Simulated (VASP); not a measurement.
# La3In (Pm-3m) in VASP: notebook, part 2 of 3

VASP 6.6.1. Earlier steps stand in the parts before.

## Step 3: Electric field gradients, PBEsol (volume scaled by 1.01, PAW files)

INCAR

```
PREC = Accurate
ENCUT = 520
EDIFF = 1E-8
ISMEAR = -1
SIGMA = 0.05
LREAL = F
LASPH = T
NELM = 80
ALGO = Normal
ISIF = 2
LWAVE = F
LCHARG = F
GGA = PS
LEFG = T
NBANDS = 31
```

KPOINTS

```
regular mesh
0
Gamma
  7 7 7
```

POSCAR

```
La3In
1.0
    5.1022951407      0.0000000000      0.0000000000
    0.0000000000      5.1022951407      0.0000000000
    0.0000000000      0.0000000000      5.1022951407
La In
3 1
Direct
    0.0000000000      0.5000000000      0.5000000000
    0.5000000000      0.0000000000      0.5000000000
    0.5000000000      0.5000000000      0.0000000000
    0.0000000000      0.0000000000      0.0000000000
```

Potentials or basis: VASP PAW PBE potentials, release 64 (La, In_d).

Launch:

```bash
> cat potpaw_PBE.64/La/POTCAR potpaw_PBE.64/In_d/POTCAR > POTCAR
> mpirun -np 1 vasp_std > vasp.out
```

OUTCAR:

```text
PREC = Accurate
   ENCUT = 520
   EDIFF = 1E-8
   ISMEAR = -1
   LREAL = F
   LASPH = T
   NELM = 80
   ISIF = 2
   GGA = PS

 ion  position               nearest neighbor table
   1  0.000  0.500  0.500-   2 3.61   3 3.61   4 3.61   3 3.61   4 3.61   2 3.61   4 3.61   4 3.61
                             2 3.61   3 3.61   3 3.61   2 3.61
   2  0.500  0.000  0.500-   1 3.61   3 3.61   4 3.61   3 3.61   4 3.61   1 3.61   3 3.61   3 3.61
                             1 3.61   4 3.61   4 3.61   1 3.61
   3  0.500  0.500  0.000-   1 3.61   2 3.61   4 3.61   1 3.61   2 3.61   2 3.61   4 3.61   2 3.61
                             1 3.61   4 3.61   1 3.61   4 3.61
   4  0.000  0.000  0.000-   1 3.61   2 3.61   3 3.61   1 3.61   2 3.61   1 3.61   3 3.61   1 3.61
                             2 3.61   3 3.61   2 3.61   3 3.61

  LATTYP: Found a simple cubic cell.
 ALAT       =     5.1022951407

  Lattice vectors:

 A1 = (   5.1022951407,   0.0000000000,   0.0000000000)
 A2 = (   0.0000000000,   5.1022951407,   0.0000000000)
 A3 = (   0.0000000000,   0.0000000000,   5.1022951407)

Analysis of symmetry for initial positions (statically):
=====================================================================
 Subroutine PRICEL returns:
 Original cell was already a primitive cell.

 Routine SETGRP: Setting up the symmetry group for a
 simple cubic supercell.

 Subroutine GETGRP returns: Found 48 space group operations
 (whereof 48 operations were pure point group operations)
 out of a pool of 48 trial point group operations.

The static configuration has the point symmetry O_h .

Analysis of symmetry for dynamics (positions and initial velocities):
=====================================================================
 Subroutine PRICEL returns:
 Original cell was already a primitive cell.

 Routine SETGRP: Setting up the symmetry group for a
 simple cubic supercell.

 Subroutine GETGRP returns: Found 48 space group operations
 (whereof 48 operations were pure point group operations)
 out of a pool of 48 trial point group operations.

The dynamic configuration has the point symmetry O_h .

 Subroutine INISYM returns: Found 48 space group operations
 (whereof 48 operations are pure point group operations),
 and found     1 'primitive' translations

----------------------------------------------------------------------------------------

                                     Primitive cell

  volume of cell :     132.8302

  direct lattice vectors                    reciprocal lattice vectors
     5.102295141  0.000000000  0.000000000     0.195990230  0.000000000  0.000000000
     0.000000000  5.102295141  0.000000000     0.000000000  0.195990230  0.000000000
     0.000000000  0.000000000  5.102295141     0.000000000  0.000000000  0.195990230

[... 92 lines left out ...]
   PSTRESS=    0.0 pullay stress
   NELECT =      46.0000    total number of electrons
   NUPDOWN=      -1.0000    fix difference up-down
   EMIN   =  10.00;   EMAX   =-10.00  energy-range for DOS
   EFERMI =   0.00;   METHOD = LEGACY
   ISMEAR =    -1;   SIGMA  =   0.05  broadening in eV -4-tet -1-fermi 0-gaus
   EFERMI_NEDOS =   21; number of points for ismear=-14 and -15
   IALGO  =     38    algorithm
   IMIX   =      4    mixing-type and parameters
     AMIX     =   0.40;   BMIX     =  1.00
     AMIX_MAG =   1.60;   BMIX_MAG =  1.00
  volume/ion in A,a.u.               =      33.21       224.10
  Fermi-wavevector in a.u.,A,eV,Ry     =   1.149640  2.172505 17.982441  1.321672
  Thomas-Fermi vector in A             =   2.286308
   LORBIT       =      0    0 simple, 1 ext, 2 COOP (PROOUT), +10 PAW based schemes
   GGA     = PS    functional components
   LHFCALC =     F    Hartree Fock is set to
   AEXX    =    0.0000 exact exchange contribution
   IVDW    =     0    specifies the selected vdW correction
   LEPSILON=     F    determine dielectric tensor
   LRPA    =     F    only Hartree local field effects (RPA)
 non-spin polarized calculation
  energy-cutoff  :      520.00
  volume of cell :      132.83
 maximum number of plane-waves:      3695
 NGX is ok and might be reduce to    40
   NGX = 19   NGY = 19   NGZ = 19

 number of electron      45.9999988 magnetization

 Free energy of the ion-electron system (eV)
  ---------------------------------------------------
  ext. energy  EPLUGINS =         0.00000000
  ---------------------------------------------------
  free energy    TOTEN  =       -20.25917260 eV

  energy without entropy =      -20.21134135  energy(sigma->0) =      -20.23525697

 E-fermi :   7.8548     XC(G=0):  -9.9650

 val. band max:        7.8462747809   @ k =   0.4286   0.4286   0.1429
 cond. band min:       7.8553357933   @ k =   0.4286   0.2857   0.2857
 fundamental gap:      0.0090610124
 Fermi energy:         7.8547544257

 k-point     1 :       0.0000    0.0000    0.0000
  band No.  band energies     occupation
      1     -25.0013      2.00000
      2     -24.7031      2.00000
      3     -24.7031      2.00000
      4      -9.2016      2.00000
      5      -9.2016      2.00000
      6      -9.2016      2.00000
[... 669 lines left out ...]
     30       9.5591      0.00000
     31       9.5710      0.00000

------------------------ aborting loop because EDIFF is reached ----------------------------------------

  FORCE on cell =-STRESS in cart. coord.  units (eV):
  Direction    XX          YY          ZZ          XY          YZ          ZX
  --------------------------------------------------------------------------------------
  -------------------------------------------------------------------------------------
  Total       -2.4688768     -2.4688768     -2.4688768      0.0000000      0.0000000      0.0000000
  in kB      -29.7792165    -29.7792165    -29.7792165      0.0000000      0.0000000      0.0000000
  external PRESSURE =     -29.7792165 kB  Pullay stress =       0.0000000 kB

 VOLUME and BASIS-vectors are now :
 -----------------------------------------------------------------------------
  energy-cutoff  :      520.00
  volume of cell :      132.83
      direct lattice vectors                 reciprocal lattice vectors
     5.102295141  0.000000000  0.000000000     0.195990230  0.000000000  0.000000000
     0.000000000  5.102295141  0.000000000     0.000000000  0.195990230  0.000000000
     0.000000000  0.000000000  5.102295141     0.000000000  0.000000000  0.195990230

 POSITION                                       TOTAL-FORCE (eV/Angst)
 -----------------------------------------------------------------------------------
      0.00000      2.55115      2.55115         0.000000      0.000000      0.000000
      2.55115      0.00000      2.55115         0.000000      0.000000      0.000000
      2.55115      2.55115      0.00000         0.000000      0.000000      0.000000
      0.00000      0.00000      0.00000         0.000000      0.000000      0.000000
 -----------------------------------------------------------------------------------
    total drift:                                0.000000     -0.000000     -0.000000

  FREE ENERGIE OF THE ION-ELECTRON SYSTEM (eV)
  ---------------------------------------------------
  free  energy   TOTEN  =       -20.2591725994 eV

  energy  without entropy=      -20.2113413455  energy(sigma->0) =      -20.23525697

 Electric field gradients (V/A^2)
---------------------------------------------------------------------
 ion       V_xx      V_yy      V_zz      V_xy      V_xz      V_yz
---------------------------------------------------------------------
   1     129.078   -64.539   -64.539     0.000     0.000     0.000
   2     -64.539   129.078   -64.539     0.000     0.000     0.000
   3     -64.539   -64.539   129.078    -0.000    -0.000     0.000
   4      -0.000    -0.000     0.000     0.000     0.000     0.000
---------------------------------------------------------------------

 Electric field gradients after diagonalization (V/A^2)
 (convention: |V_zz| > |V_xx| > |V_yy|)
----------------------------------------------------------------------
 ion       V_xx      V_yy      V_zz     asymmetry (V_yy - V_xx)/ V_zz
----------------------------------------------------------------------
   1     -64.539   -64.539   129.078       0.000
   2     -64.539   -64.539   129.078       0.000
   3     -64.539   -64.539   129.078       0.000
   4      -0.000    -0.000     0.000       0.176
----------------------------------------------------------------------

           NMR quadrupolar parameters

 Cq : quadrupolar parameter    Cq=e*Q*V_zz/h
 eta: asymmetry parameters     (V_yy - V_xx)/ V_zz
 Q  : nuclear electric quadrupole moment in mb (millibarn)
----------------------------------------------------------------------
 ion       Cq(MHz)       eta       Q (mb)
----------------------------------------------------------------------
   1       0.312       0.000       1.000
   2       0.312       0.000       1.000
   3       0.312       0.000       1.000
   4       0.000       0.176       1.000
----------------------------------------------------------------------
```

OSZICAR:

```text
N       E                     dE             d eps       ncg     rms          rms(c)
DAV:   1     0.579392870334E+03    0.57939E+03   -0.16388E+04  1240   0.210E+03
DAV:   2     0.108288448831E+03   -0.47110E+03   -0.45745E+03  1840   0.425E+02
DAV:   3    -0.404845804289E+01   -0.11234E+03   -0.11025E+03  1760   0.262E+02
[... 13 lines left out ...]
DAV:  17    -0.202591721253E+02   -0.33884E-06   -0.28502E-06  1920   0.103E-02    0.166E-03
DAV:  18    -0.202591723969E+02   -0.27165E-06   -0.11648E-06  2048   0.597E-03    0.808E-04
DAV:  19    -0.202591725311E+02   -0.13418E-06   -0.42667E-07  2016   0.382E-03    0.306E-04
DAV:  20    -0.202591725966E+02   -0.65539E-07   -0.12246E-07  1656   0.232E-03    0.762E-05
DAV:  21    -0.202591725994E+02   -0.27549E-08   -0.27310E-08  1464   0.146E-03
   1 F= -.20259173E+02 E0= -.20235257E+02  d E =-.478313E-01
```

It took 3.2 min on 1 thread of Intel Xeon Platinum 8259CL at 2.50GHz (Skylake/Cascade Lake), shared host; peak memory 0.29 GiB.

What came out:

| Quantity | Value |
| --- | --- |
| Free energy | -20.2592 eV |
| Pressure | -3.0 GPa |
| Band gap on the k mesh | none (metal or under the smearing width) |

Levels at points of the mesh, in eV from the Fermi level:
```tsv
k point	band 19	band 20	band 21	band 22	band 23	band 24	band 25	band 26	band 27	band 28
(0.00, 0.00, 0.00)	-2.60	-0.88	-0.88	-0.83	-0.83	-0.83	0.82	0.82	0.82	1.49
```

Electric field gradients, principal values (V/Å²):
| atom | Vxx | Vyy | Vzz |
| --- | --- | --- | --- |
| 1 La | -64.539 | -64.539 | 129.078 |
| 2 La | -64.539 | -64.539 | 129.078 |
| 3 La | -64.539 | -64.539 | 129.078 |
| 4 In | 0.000 | 0.000 | 0.000 |

Caveat: the PAW data sets were made with another functional, which shifts forces and pressure a little. The run has no spin-orbit coupling, so splittings on La are missing.

[end of part 2 of 3]
